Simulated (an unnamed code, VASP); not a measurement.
# GaP: VASP beside the unnamed code, part 2 of 2

One calculation is typed for both programs; each brings its own data sets and cutoff. How far apart do they land? The cell is taken from a series of VASP runs on this material, whose earlier steps may have relaxed, scaled or displaced it; both programs get it as it stands. Other levels of theory on this material are compared in a session of their own.

VASP 6.6.1 and the unnamed code.

So far: Starting point; VASP: relaxation of cell and atoms, PBEsol.

### Step 3. The unnamed code: relaxation of cell and atoms, PBEsol

Level of this step: the unnamed code beside VASP: Kohn-Sham DFT, plane waves, PBEsol (unnamed code).

The unnamed code runs on its default PAW (the set named soft_2) files.

The same cell, functional, mesh and smearing now go to the unnamed code, which takes its cutoff from its data sets.

File input.yaml:

```yaml
crystal:
  lattice:
    - [3.8417188846, 0.0, 0.0]
    - [-1.9208594423, 3.3270261483, 0.0]
    - [0.0, 0.0, 6.33293273]
  atoms:
    - { symbol: Ga, position: [0.3333333333, 0.6666666667, 5.449e-05] }
    - { symbol: Ga, position: [0.6666666667, 0.3333333333, 0.50005449] }
    - { symbol: P, position: [0.3333333333, 0.6666666667, 0.37394551] }
    - { symbol: P, position: [0.6666666667, 0.3333333333, 0.87394551] }
hamiltonian:
  xc: pbesol
  pseudopotentials: { kind: paw }
kpoints:
  mp_grid: { grid: [10, 10, 6] }
scf:
  occupations: { method: gaussian, width: 0.03 }
relax:
  f_tol: 0.01
  max_steps: 60
  cell: { stress_tol: 0.05 }
output:
  forces: true
  stress: true
```

On the command line:

```sh
dft run input.yaml --threads 4 --pin off --max-ram 9216MiB --backend cpu --events-out ev --progress --plain --runs-dir out
```

Numbers of over 12 decimals in the logs are rounded to 6 here.

Log:

```text
Engine: dft, aarch64-unknown-linux-gnu
Pseudopotentials: kind: paw
Pseudopotential: Ga, paw, valence charge 13, recommended cutoff 420 eV (normal), Ga.paw
Pseudopotential: P, paw, valence charge 5, recommended cutoff 420 eV (normal), P.paw
Functional definition: PBEsol
  exchange = pbesol_x
  correlation = pbesol_c
Crystal: 4 atoms, lattice volume = 80.944 Å³
Basis set: ecut = 420 eV, 1581 PW (Γ), exchange–correlation on 54×54×90 points (8 copies of the dense FFT grid, shifted against one another)
Bands: 22, of which v1, the nominal top of the filled ones, is band 18 counted from 1 (17 counted from 0)
Symmetry: 12 space group operations
Space group: P63mc (ITA 186), of the structure as read, at distance tolerance 4.3e-5 Å
k-points: 56 of 600 (time reversal used)
Non-local potential: Ga, projectors of the file, l = 0: 2, l = 1: 2, l = 2: 3, l = 3: 1
Non-local potential: P, projectors of the file, l = 0: 2, l = 1: 2, l = 2: 2
PAW form: soft (Blöchl's): semilocal exchange-correlation on the pseudo side does not see the compensation charge
PAW frozen core: Ga, regenerated for the run's functional, and the local potential with it (the file was generated under x = pbe(κ = 0.804, μ = 0.219515), c = pbe(β = 0.066725))
PAW frozen core: P, regenerated for the run's functional, and the local potential with it (the file was generated under x = pbe(κ = 0.804, μ = 0.219515), c = pbe(β = 0.066725))
PAW one-centre angular grid: Ga, 590 points (default); XC on 64 Gauss nodes
PAW one-centre angular grid: P, 110 points (default); XC on 64 Gauss nodes
Initial density: superposition of atomic densities (neutral atoms: chi_scale 0, normalization atom), corrected by the library's trained network
Initial wavefunctions: pseudopotential atomic-orbital guess
Functional: x = pbesol(κ = 0.804, μ = 0.123457), c = pbesol(β = 0.046)
SCF iter   1: F=—  HF=-8968.091504 eV  |F-HF|=—  |Δ(HF+E_count)|=         —  Δρ=4.47e-3  dr2=2.59e-2  ethr=1.77e-3  ⟨swp⟩=6.5  Hψ=6313  notcnv=0
preconditioner: auto → Resta (q_TF=auto, 2.384 Å⁻¹)  ε∞=4.2  [insulator: Δε(μ)=1.227 eV  Ē_g=13.835 eV  σ=0.030 eV  W_gap=1.00  n_scr=22 (ndim 8)  ℏωp=24.8 eV  f_vac=0.022  D(μ)=0.00/eV (n_scr^D=0)  ε∞_Penn≈4.2]
SCF iter   2: F=—  HF=-8968.081084 eV  |F-HF|=—  |Δ(HF+E_count)|=   1.04e-2  Δρ=2.14e-3  dr2=5.00e-3  ethr=7.21e-5  ⟨swp⟩=2.1  Hψ=2155  notcnv=0
SCF iter   3: F=—  HF=-8968.080129 eV  |F-HF|=—  |Δ(HF+E_count)|=   9.55e-4  Δρ=7.78e-4  dr2=3.94e-4  ethr=1.39e-5  ⟨swp⟩=2.0  Hψ=2378  notcnv=0
SCF iter   4: F=—  HF=-8968.079900 eV  |F-HF|=—  |Δ(HF+E_count)|=   2.29e-4  Δρ=3.02e-4  dr2=1.21e-4  ethr=1.09e-6  ⟨swp⟩=2.0  Hψ=2240  notcnv=0
SCF iter   5: F=—  HF=-8968.079937 eV  |F-HF|=—  |Δ(HF+E_count)|=   3.73e-5  Δρ=9.72e-5  dr2=1.24e-5  ethr=3.36e-7  ⟨swp⟩=2.1  Hψ=1545  notcnv=0
SCF iter   6: F=—  HF=-8968.079948 eV  |F-HF|=—  |Δ(HF+E_count)|=   1.10e-5  Δρ=1.99e-5  dr2=3.60e-7  ethr=3.43e-8  ⟨swp⟩=2.0  Hψ=2260  notcnv=0
SCF iter   7: F=-8968.079949 eV  HF=-8968.079949 eV  |F-HF|=1.37e-8  |Δ(HF+E_count)|=   6.96e-7  Δρ=3.13e-6  dr2=9.27e-9  ethr=2.78e-10  ⟨swp⟩=5.2  Hψ=4485  notcnv=0
SCF 1 converged in 7 iterations: F = -8968.079949 eV  dr2 = 9.27e-9
  greatest PAW one-centre occupation: 0.994 electrons in one spin orbital (limit 2), on the Ga atom at site 1 (counted from 0), in its partial waves of l = 2
relax step   1: F+E_penalty+E_count = -8968.07994887 eV  Δ(F+E_penalty+E_count) = +0.000e0 eV  max|allowed force component| = 2.844e-3 eV/Å  Δτ_max = 0.0000 Å  P = -0.574 GPa  Ω = 80.944 Å³  (7 SCF iters, dr2 threshold 1.00e-7 eV, accepted)
[...]
relax step   2: F+E_penalty+E_count = -8968.08096696 eV  Δ(F+E_penalty+E_count) = -1.018e-3 eV  max|allowed force component| = 5.665e-4 eV/Å  Δτ_max = 0.0000 Å  P = -0.164 GPa  Ω = 80.547 Å³  energy of the carried Pulay correction = +1.000e-4 eV  (4 SCF iters, dr2 threshold 4.00e-7 eV, accepted)
[...]
relax step   3: F+E_penalty+E_count = -8968.08108814 eV  Δ(F+E_penalty+E_count) = -1.212e-4 eV  max|allowed force component| = 2.802e-4 eV/Å  Δτ_max = 0.0001 Å  P = +0.001 GPa  Ω = 80.389 Å³  energy of the carried Pulay correction = +1.401e-4 eV  (5 SCF iters, dr2 threshold 7.16e-8 eV, accepted)
[...]
relax step   4: F+E_penalty+E_count = -8968.08094768 eV  Δ(F+E_penalty+E_count) = +1.405e-4 eV  max|allowed force component| = 2.844e-4 eV/Å  Δτ_max = 0.0000 Å  P = +0.001 GPa  Ω = 80.389 Å³  stress off target by 4.49e-3 GPa  SCF on the basis re-selected at this cell (its energy is not comparable with the rows above)  (6 SCF iters)
basis re-selected at this cell: Δ(F+E_penalty+E_count) = +1.405e-4 eV, ΔP = -0.001 GPa vs the last step (what re-selecting the basis moved, of the pressure what is left beyond the Pulay correction that the steps carried, after the strain that the cell walked since its last selection, with what the two solves' SCF thresholds leave and, on support functions, any second-order correction that the steps lacked; it is no m [...]
SCF converged after 6 iterations
Free energy (F): -8968.080948 eV
Harris-Foulkes:  -8968.080948 eV  (|F-HF|=3.64e-12)
Internal energy: -8968.080948 eV  (E = F + TS)
E sigma→0 (E₀):  -8968.080948 eV
Fermi energy:    7.832266 eV
--- Per-component energies (eV) ---
  E_band       = -118.136129
  E_kinetic    = 372.646438
  E_local      = -4398.971924  (includes V_loc(G=0)·N_el)
  E_nonlocal   = 920.265868
  E_hartree    = 2032.030639
  E_xc         = -259.521587
  E_vxc        = -238.258135  (∫ρ·V_xc dr)
  E_paw        = -5007.379429  (= ΣΔE_a)
  E_vpaw       = -837.879358  (= ΣTr[D̂ρ^β])
  E_aug_tail   = -0.000217  (compensation charges beyond the density's cutoff)
  E_ewald      = -2628.968882
  E_core_change = 1.818148  (= ΣΔE_core)
  E_smearing   = -0.000000  (= −TS)
  E_closure    = 0.000000  (closes the sum)
  Σ components = -8968.080948   (vs F -8968.080948, Δ=0.00e0)
--- Forces (eV/Å), atoms counted from 1 ---
  atom   1  Ga     0.00000000     0.00000000    -0.00028442
  atom   2  Ga    -0.00000000    -0.00000000    -0.00028442
  atom   3  P      0.00000000     0.00000000     0.00028443
  atom   4  P      0.00000000    -0.00000000     0.00028443
  max |Σ_I F_I| component: 1.44e-8 eV/Å
--- Stress (GPa, compression-positive) ---
        0.003280       0.000000       0.000000
       -0.000000       0.003280       0.000000
        0.000000       0.000000      -0.004491
  P = ⅓ Tr σ = 0.0007 GPa (0.007 kbar)
--- Relaxed structure (3 steps of the walk, 3 accepted, 1 SCFs on fresh bases) ---
  F+E_penalty+E_count = -8968.08094768 eV   max|allowed force component| = 2.844e-4 eV/Å   (the final SCF, on the basis selected at the relaxed cell)
  cell:  # Å, volume = 80.3887 Å³
    - [3.832721, 0, 0.0]
    - [-1.916361, 3.319234, 0.0]
    - [0.0, 0, 6.319024]
  atoms:
    - { symbol: Ga, position: [0.333333, 0.666667, 6.354151993573388e-5] }
    - { symbol: Ga, position: [0.666667, 0.333333, 0.500064] }
    - { symbol: P, position: [0.333333, 0.666667, 0.373936] }
    - { symbol: P, position: [0.666667, 0.333333, 0.873936] }
```

Elapsed: 6.9 s, on 4 threads of Arm Neoverse V2, shared host; peak memory 0.4 GiB.

### Step 4. Differences

Known differences besides the potentials themselves: both relaxations stop at a tolerance, which leaves soft axes loose, and VASP keeps its plane-wave basis; the cutoff is 420 eV in the unnamed code and 450 eV in VASP; the unnamed code makes its cores anew for this functional, VASP keeps those of its PBE data sets; VASP leaves aspherical gradient terms in its spheres out (LASPH is not set), the unnamed code keeps them; the unnamed code adds a Pulay correction to the stress that steers its cell, VASP none. Total energies have different zeros and are not compared.

The two programs side by side:

| quantity | unnamed code | VASP | difference |
| --- | --- | --- | --- |
| volume (Å³) | 80.39 | 80.25 | +0.17 % |
| edge a after relaxation, in the typed setting (Å) | 3.833 | 3.830 | +0.06 % |
| edge c after relaxation, in the typed setting (Å) | 6.319 | 6.315 | +0.06 % |

The walks stopped with 0.00 GPa left in the unnamed code and 0.01 GPa in VASP; each walk ends within a tolerance, so the volume difference is uncertain by about these residues over the bulk modulus, most in soft cells.

### Step 5. Outcome

| Quantity | Value |
| --- | --- |
| difference in volume (relaxation of cell and atoms, PBEsol) | 0.17 % |

The difference in volume is 0.17 % (relaxation of cell and atoms, PBEsol), within the 1.2 % picked in this series as the mark of a large difference, as far as the stopping tolerances let one tell. 3 further runs of this series are not shown here. How closely two codes agree says nothing of how well the functional describes the real material.

[Lines on the potential files, build, host, timing and source positions are cut from VASP's logs without a mark.]

[Logs are printed without paths, hosts, clocks, repeated set-up lines and the standing remarks that a program may print on its own settings, such as how far it seeks lower states.]

[Hosts, paths, dates, database ids (printed as entryN), source tags and the programs' standing remarks are cut or masked in the printed files.]
